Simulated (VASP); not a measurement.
# LuBRh3 (Pm-3m) in VASP: notebook

LuBRh3 is run at these levels: r2SCAN; tasks: single point.

All numbers are computed with VASP 6.6.1; they aren't measurements. Logs are shortened: lines on timing, memory, paths and dates and some standing lists are left out, and cuts for length are marked.

### 1 The cell of the first run

It takes space group Pm-3m (No. 221, cubic). The conventional cell has a = 4.088 Å, b = 4.088 Å, c = 4.088 Å, α = 90.00°, β = 90.00°, γ = 90.00°. Lu (site symmetry m-3m) has 12 Rh at 2.89 Å and 8 B at 3.54 Å within 3.8 Å. Within 2.7 Å of B (site symmetry m-3m) lie 6 Rh at 2.04 Å. Rh (site symmetry 4/mmm) has 2 B at 2.04 Å within 2.7 Å.

### 2 Single point, r2SCAN

POSCAR reads:

```
LuBRh3
1.0
    4.0875995600      0.0000000000      0.0000000000
    0.0000000000      4.0875995600      0.0000000000
    0.0000000000      0.0000000000      4.0875995600
Lu B Rh
1 1 3
Direct
    0.0000000000      0.0000000000      0.0000000000
    0.5000000000      0.5000000000      0.5000000000
    0.0000000000      0.5000000000      0.5000000000
    0.5000000000      0.0000000000      0.5000000000
    0.5000000000      0.5000000000      0.0000000000
```

INCAR.step1 reads:

```
PREC = Accurate
ENCUT = 520
ISMEAR = -1
SIGMA = 0.1
LREAL = False
LASPH = True
NELM = 60
NBANDS = 44
GGA = PE
ALGO = Normal
EDIFF = 1E-4
LWAVE = True
LCHARG = False
```

INCAR.step2 reads:

```
PREC = Accurate
ENCUT = 520
EDIFF = 1E-6
ISMEAR = -1
SIGMA = 0.1
LREAL = False
LASPH = True
NELM = 60
ALGO = Normal
ISIF = 2
LWAVE = False
LCHARG = True
METAGGA = R2SCAN
LMIXTAU = True
LELF = True
LVHAR = True
NBANDS = 44
ISTART = 1
```

KPOINTS reads:

```
Automatic mesh
0
Gamma
  8 8 8
```

Potentials or basis: VASP PAW PBE potentials, release 64 (Lu, B, Rh_pv).

Run with:

```
$ cat potpaw_PBE.64/Lu/POTCAR potpaw_PBE.64/B/POTCAR potpaw_PBE.64/Rh_pv/POTCAR > POTCAR
$ cp INCAR.step1 INCAR
$ mpirun -np 1 vasp_std > vasp.out
$ cp INCAR.step2 INCAR
$ mpirun -np 1 vasp_std > vasp.out
```

OUTCAR:

```text
PREC = Accurate
   ENCUT = 520
   EDIFF = 1E-6
   ISMEAR = -1
   LREAL = False
   LASPH = True
   NELM = 60
   ISIF = 2
   METAGGA = R2SCAN
   ISTART = 1

 ion  position               nearest neighbor table
   1  0.000  0.000  0.000-   3 2.89   4 2.89   5 2.89   3 2.89   4 2.89   3 2.89   5 2.89   3 2.89
                             4 2.89   5 2.89   4 2.89   5 2.89
   2  0.500  0.500  0.500-   3 2.04   4 2.04   5 2.04   5 2.04   4 2.04   3 2.04
   3  0.000  0.500  0.500-   2 2.04   2 2.04   4 2.89   5 2.89   1 2.89   5 2.89   1 2.89   4 2.89
                             1 2.89   1 2.89   4 2.89   5 2.89   5 2.89   4 2.89
   4  0.500  0.000  0.500-   2 2.04   2 2.04   3 2.89   5 2.89   1 2.89   5 2.89   1 2.89   3 2.89
                             5 2.89   5 2.89   1 2.89   3 2.89   1 2.89   3 2.89
   5  0.500  0.500  0.000-   2 2.04   2 2.04   3 2.89   4 2.89   1 2.89   3 2.89   4 2.89   1 2.89
                             4 2.89   4 2.89   1 2.89   3 2.89   3 2.89   1 2.89

  LATTYP: Found a simple cubic cell.
 ALAT       =     4.0875995600

  Lattice vectors:

 A1 = (   4.0875995600,   0.0000000000,   0.0000000000)
 A2 = (   0.0000000000,   4.0875995600,   0.0000000000)
 A3 = (   0.0000000000,   0.0000000000,   4.0875995600)

Analysis of symmetry for initial positions (statically):
=====================================================================
 Subroutine PRICEL returns:
 Original cell was already a primitive cell.

 Routine SETGRP: Setting up the symmetry group for a
 simple cubic supercell.

 Subroutine GETGRP returns: Found 48 space group operations
 (whereof 48 operations were pure point group operations)
 out of a pool of 48 trial point group operations.

The static configuration has the point symmetry O_h .

Analysis of symmetry for dynamics (positions and initial velocities):
=====================================================================
 Subroutine PRICEL returns:
 Original cell was already a primitive cell.

 Routine SETGRP: Setting up the symmetry group for a
 simple cubic supercell.

 Subroutine GETGRP returns: Found 48 space group operations
 (whereof 48 operations were pure point group operations)
 out of a pool of 48 trial point group operations.

The dynamic configuration has the point symmetry O_h .

 Subroutine INISYM returns: Found 48 space group operations
 (whereof 48 operations are pure point group operations),
 and found     1 'primitive' translations

----------------------------------------------------------------------------------------

                                     Primitive cell

  volume of cell :      68.2975

  direct lattice vectors                    reciprocal lattice vectors
     4.087599560  0.000000000  0.000000000     0.244642359  0.000000000  0.000000000
     0.000000000  4.087599560  0.000000000     0.000000000  0.244642359  0.000000000
     0.000000000  0.000000000  4.087599560     0.000000000  0.000000000  0.244642359

  length of vectors
     4.087599560  4.087599560  4.087599560     0.244642359  0.244642359  0.244642359

  position of ions in fractional coordinates (direct lattice)
     0.000000000  0.000000000  0.000000000
     0.500000000  0.500000000  0.500000000
     0.000000000  0.500000000  0.500000000
     0.500000000  0.000000000  0.500000000
     0.500000000  0.500000000  0.000000000

  ion indices of the primitive-cell ions
   primitive index   ion index
                 1           1
                 2           2
                 3           3
                 4           4
                 5           5

----------------------------------------------------------------------------------------

 KPOINTS: Automatic mesh

Automatic generation of k-mesh.
 Grid dimensions read from file:
 generate k-points for:    8    8    8

 Generating k-lattice:

  Cartesian coordinates                     Fractional coordinates (reciprocal lattice)
     0.030580295  0.000000000  0.000000000     0.125000000  0.000000000  0.000000000
     0.000000000  0.030580295  0.000000000     0.000000000  0.125000000  0.000000000
     0.000000000  0.000000000  0.030580295     0.000000000  0.000000000  0.125000000

  Length of vectors
     0.030580295  0.030580295  0.030580295

  Shift w.r.t. Gamma in fractional coordinates (k-lattice)
     0.000000000  0.000000000  0.000000000

 Subroutine IBZKPT returns following result:
 ===========================================

 Found     35 irreducible k-points:

 Following reciprocal coordinates:
            Coordinates               Weight
  0.000000  0.000000  0.000000      1.000000
  0.125000  0.000000  0.000000      6.000000
  0.250000  0.000000  0.000000      6.000000
  0.375000  0.000000  0.000000      6.000000
  0.500000  0.000000  0.000000      3.000000
  0.125000  0.125000  0.000000     12.000000
[... 16 lines left out ...]
  0.375000  0.375000  0.125000     24.000000
  0.500000  0.375000  0.125000     24.000000
 [... further k-points ...]
   k-points           NKPTS =     35   k-points in BZ     NKDIM =     35   number of bands    NBANDS=     44
   number of dos      NEDOS =    301   number of ions     NIONS =      5
   total plane-waves  NPLWV =  27000
   dimension x,y,z NGX =    30 NGY =   30 NGZ =   30
   dimension x,y,z NGXF=    60 NGYF=   60 NGZF=   60
   ions per type =               1   1   3
   NGX,Y,Z   is equivalent  to a cutoff of  12.20, 12.20, 12.20 a.u.
   NGXF,Y,Z  is equivalent  to a cutoff of  24.40, 24.40, 24.40 a.u.
 SYSTEM =  unknown system
   PREC   = accura    normal or accurate (medium, high low for compatibility)
   ISTART =      1    job   : 0-new  1-cont  2-samecut
   ICHARG =      0    charge: 1-file 2-atom 10-const
   ISPIN  =      1    spin polarized calculation?
   LNONCOLLINEAR =      F non collinear calculations
   LSORBIT =      F    spin-orbit coupling
   LASPH  =      T    aspherical Exc in radial PAW
   ENCUT  =  520.0 eV  38.22 Ry    6.18 a.u.   7.60  7.60  7.60*2*pi/ulx,y,z
   NELM   =     60;   NELMIN=  2; NELMDL=  0     # of ELM steps
   EDIFF  = 0.1E-05   stopping-criterion for ELM
   LREAL  =      F    real-space projection
   EDIFFG = 0.1E-04   stopping-criterion for IOM
   NSW    =      0    number of steps for IOM
   IBRION =     -1    ionic relax: 0-MD 1-quasi-New 2-CG
   NFREE  =      0    steps in history (QN), initial steepest desc. (CG)
   ISIF   =      2    stress and relaxation
   ISYM   =      2    0-nonsym 1-usesym 2-fastsym
   POTIM  = 0.5000    time-step for ionic-motion
   TEBEG  =    0.0;   TEEND  =   0.0 temperature during run
   PSTRESS=    0.0 pullay stress
   NELECT =      73.0000    total number of electrons
   NUPDOWN=      -1.0000    fix difference up-down
   EMIN   =  10.00;   EMAX   =-10.00  energy-range for DOS
   EFERMI =   0.00;   METHOD = LEGACY
   ISMEAR =    -1;   SIGMA  =   0.10  broadening in eV -4-tet -1-fermi 0-gaus
   EFERMI_NEDOS =   21; number of points for ismear=-14 and -15
   IALGO  =     38    algorithm
   IMIX   =      4    mixing-type and parameters
     AMIX     =   0.40;   BMIX     =  1.00
     AMIX_MAG =   1.60;   BMIX_MAG =  1.00
  volume/ion in A,a.u.               =      13.66        92.18
  Fermi-wavevector in a.u.,A,eV,Ry     =   1.673841  3.163100 38.120021  2.801742
  Thomas-Fermi vector in A             =   2.758741
   LORBIT       =      0    0 simple, 1 ext, 2 COOP (PROOUT), +10 PAW based schemes
   METAGGA = R2SCAN    functional components
   LHFCALC =     F    Hartree Fock is set to
   AEXX    =    0.0000 exact exchange contribution
   IVDW    =     0    specifies the selected vdW correction
   LEPSILON=     F    determine dielectric tensor
   LRPA    =     F    only Hartree local field effects (RPA)
 non-spin polarized calculation
  energy-cutoff  :      520.00
  volume of cell :       68.30
 maximum number of plane-waves:      1856
   NGX = 15   NGY = 15   NGZ = 15

 number of electron      73.0000062 magnetization

 Free energy of the ion-electron system (eV)
  ---------------------------------------------------
  ext. energy  EPLUGINS =         0.00000000
  ---------------------------------------------------
  free energy    TOTEN  =      -122.04416721 eV

  energy without entropy =     -121.95190562  energy(sigma->0) =     -121.99803642

 E-fermi :   8.5641     XC(G=0): -14.5005

 val. band max:        8.5074641892   @ k =   0.5000   0.2500   0.2500
 cond. band min:       8.5745627473   @ k =   0.3750   0.3750   0.2500
 fundamental gap:      0.0670985581
 Fermi energy:         8.5641097163

 k-point     1 :       0.0000    0.0000    0.0000
  band No.  band energies     occupation
      1     -48.3747      2.00000
      2     -39.5004      2.00000
      3     -39.5004      2.00000
      4     -39.5004      2.00000
      5     -38.9408      2.00000
      6     -38.9408      2.00000
[... 36 lines left out ...]
     43      15.6180      0.00000
     44      15.6180      0.00000

 k-point     2 :       0.1250    0.0000    0.0000
  band No.  band energies     occupation
      1     -48.3747      2.00000
      2     -39.4978      2.00000
      3     -39.4978      2.00000
      4     -39.4952      2.00000
      5     -38.9460      2.00000
      6     -38.9422      2.00000
[... 36 lines left out ...]
     43      14.7648      0.00000
     44      15.5653      0.00000

 k-point     3 :       0.2500    0.0000    0.0000
  band No.  band energies     occupation
      1     -48.3748      2.00000
      2     -39.4914      2.00000
      3     -39.4914      2.00000
      4     -39.4823      2.00000
      5     -38.9589      2.00000
      6     -38.9475      2.00000
[... 36 lines left out ...]
     43      13.7062      0.00000
     44      15.4489      0.00000

 k-point     4 :       0.3750    0.0000    0.0000
  band No.  band energies     occupation
      1     -48.3750      2.00000
      2     -39.4848      2.00000
      3     -39.4848      2.00000
      4     -39.4687      2.00000
      5     -38.9724      2.00000
      6     -38.9540      2.00000
[... 882 lines left out ...]
     43      14.0357      0.00000
     44      14.3143      0.00000

 k-point    23 :       0.3750    0.3750    0.1250
  band No.  band energies     occupation
      1     -48.3741      2.00000
      2     -39.6061      2.00000
      3     -39.4378      2.00000
      4     -39.3542      2.00000
      5     -39.0547      2.00000
      6     -38.9967      2.00000
[... 36 lines left out ...]
     43      14.3067      0.00000
     44      14.6757      0.00000

 k-point    24 :       0.5000    0.3750    0.1250
  band No.  band energies     occupation
      1     -48.3740      2.00000
      2     -39.6140      2.00000
      3     -39.4351      2.00000
      4     -39.3427      2.00000
      5     -39.0629      2.00000
      6     -39.0026      2.00000
[... 36 lines left out ...]
     43      14.1647      0.00000
     44      14.7747      0.00000

 [... further k-points ...]

------------------------ aborting loop because EDIFF is reached ----------------------------------------

  FORCE on cell =-STRESS in cart. coord.  units (eV):
  Direction    XX          YY          ZZ          XY          YZ          ZX
  --------------------------------------------------------------------------------------
  -------------------------------------------------------------------------------------
  Total        4.2521691      4.2521691      4.2521691      0.0000000      0.0000000      0.0000000
  in kB       99.7507299     99.7507299     99.7507299      0.0000000      0.0000000      0.0000000
  external PRESSURE =      99.7507299 kB  Pullay stress =       0.0000000 kB

 VOLUME and BASIS-vectors are now :
 -----------------------------------------------------------------------------
  energy-cutoff  :      520.00
  volume of cell :       68.30
      direct lattice vectors                 reciprocal lattice vectors
     4.087599560  0.000000000  0.000000000     0.244642359  0.000000000  0.000000000
     0.000000000  4.087599560  0.000000000     0.000000000  0.244642359  0.000000000
     0.000000000  0.000000000  4.087599560     0.000000000  0.000000000  0.244642359

 POSITION                                       TOTAL-FORCE (eV/Angst)
 -----------------------------------------------------------------------------------
      0.00000      0.00000      0.00000         0.000000      0.000000      0.000000
      2.04380      2.04380      2.04380         0.000000      0.000000      0.000000
      0.00000      2.04380      2.04380         0.000000      0.000000      0.000000
      2.04380      0.00000      2.04380         0.000000      0.000000      0.000000
      2.04380      2.04380      0.00000         0.000000      0.000000      0.000000
 -----------------------------------------------------------------------------------
    total drift:                                0.000000      0.000000     -0.000000

  FREE ENERGIE OF THE ION-ELECTRON SYSTEM (eV)
  ---------------------------------------------------
  free  energy   TOTEN  =      -122.0441672105 eV

  energy  without entropy=     -121.9519056226  energy(sigma->0) =     -121.99803642
```

It took 2.7 min on 1 thread of Intel Xeon 6975P-C (Granite Rapids), shared host; peak memory 0.24 GiB.

What came out:

* Free energy: -122.0442 eV
* Pressure: 10.0 GPa
* Band gap on the k mesh: zero (an odd number of electrons rules out a gap without spin polarisation)

Levels at points of the mesh, in eV from the Fermi level:
```
           k point  band 32  band 33  band 34  band 35  band 36  band 37  band 38  band 39  band 40  band 41
(0.00, 0.00, 0.00)    -1.50    -0.79    -0.79    -0.79     0.31     0.37     0.37     0.37     4.43     4.43
(0.50, 0.00, 0.00)    -1.72    -1.55    -1.36    -1.36    -0.85     0.37     2.20     2.20     3.82     4.34
(0.50, 0.50, 0.00)    -2.51    -2.46    -1.62    -1.28    -0.98    -0.70     1.76     1.76     3.79     3.79
(0.50, 0.50, 0.50)    -1.49    -1.49     0.15     0.15     0.15     1.30     1.30     1.30     2.68     2.68
```

Caveat: the cell stands under pressure; the PAW data sets were made with another functional, which shifts forces and pressure a little; spin-orbit coupling is left out, which moves the levels of the heavy elements.

### 3 Single point, r2SCAN

This run uses another cell than the first one, of 13.94 Å³/atom.

Edit POSCAR of step 2 so:

```diff
@@ -2,5 +2,5 @@
 1.0
-    4.0875995600      0.0000000000      0.0000000000
-    0.0000000000      4.0875995600      0.0000000000
-    0.0000000000      0.0000000000      4.0875995600
+    4.1157907900      0.0000000000      0.0000000000
+    0.0000000000      4.1157907900      0.0000000000
+    0.0000000000      0.0000000000      4.1157907900
 Lu B Rh
```

INCAR.step1 reads:

```
SYSTEM = LuBRh3
PREC = Accurate
ENCUT = 520
ISMEAR = -1
SIGMA = 0.1
LREAL = .False.
LASPH = .True.
NELM = 60
NBANDS = 44
GGA = PE
ALGO = Normal
EDIFF = 1E-4
LWAVE = .True.
LCHARG = .False.
```

INCAR.step2 reads:

```
SYSTEM = LuBRh3
PREC = Accurate
ENCUT = 520
EDIFF = 1E-6
ISMEAR = -1
SIGMA = 0.1
LREAL = .False.
LASPH = .True.
NELM = 60
ALGO = Normal
ISIF = 2
LWAVE = .False.
LCHARG = .False.
METAGGA = R2SCAN
LMIXTAU = .True.
NBANDS = 44
ISTART = 1
```

KPOINTS reads:

```
regular mesh
0
Gamma
  8 8 8
  0 0 0
```

Potentials or basis: VASP PAW PBE potentials, release 64 (Lu, B, Rh_pv).

Run with:

```
$ cat potpaw_PBE.64/Lu/POTCAR potpaw_PBE.64/B/POTCAR potpaw_PBE.64/Rh_pv/POTCAR > POTCAR
$ cp INCAR.step1 INCAR
$ mpirun -np 1 vasp_std > vasp.out
$ cp INCAR.step2 INCAR
$ mpirun -np 1 vasp_std > vasp.out
```

Wall time 2 min (1 thread of Intel Xeon 6975P-C (Granite Rapids), shared host); peak memory 0.26 GiB.

The run converged. Its results:

| Property | Result |
| --- | --- |
| Free energy | -122.1137 eV |
| Pressure | 5.1 GPa |
| Band gap on the k mesh | zero (an odd number of electrons rules out a gap without spin polarisation) |

Levels at points of the mesh, in eV from the Fermi level:
| k point | band 32 | band 33 | band 34 | band 35 | band 36 | band 37 | band 38 | band 39 | band 40 | band 41 |
| --- | --- | --- | --- | --- | --- | --- | --- | --- | --- | --- |
| (0.00, 0.00, 0.00) | -1.46 | -0.77 | -0.77 | -0.77 | 0.30 | 0.35 | 0.35 | 0.35 | 4.35 | 4.35 |
| (0.50, 0.00, 0.00) | -1.68 | -1.51 | -1.32 | -1.32 | -0.82 | 0.35 | 2.16 | 2.16 | 3.78 | 4.32 |
| (0.50, 0.50, 0.00) | -2.44 | -2.39 | -1.57 | -1.23 | -0.96 | -0.66 | 1.70 | 1.70 | 3.75 | 3.75 |
| (0.50, 0.50, 0.50) | -1.44 | -1.44 | 0.15 | 0.15 | 0.15 | 1.27 | 1.27 | 1.27 | 2.61 | 2.61 |

Caveat: the cell stands under pressure; the PAW data sets were made with another functional, which shifts forces and pressure a little; spin-orbit coupling is left out, which moves the levels of the heavy elements.

[end of part 1 of 2]

The gap in the log of VASP goes by the Fermi energy; the results here count the filled bands.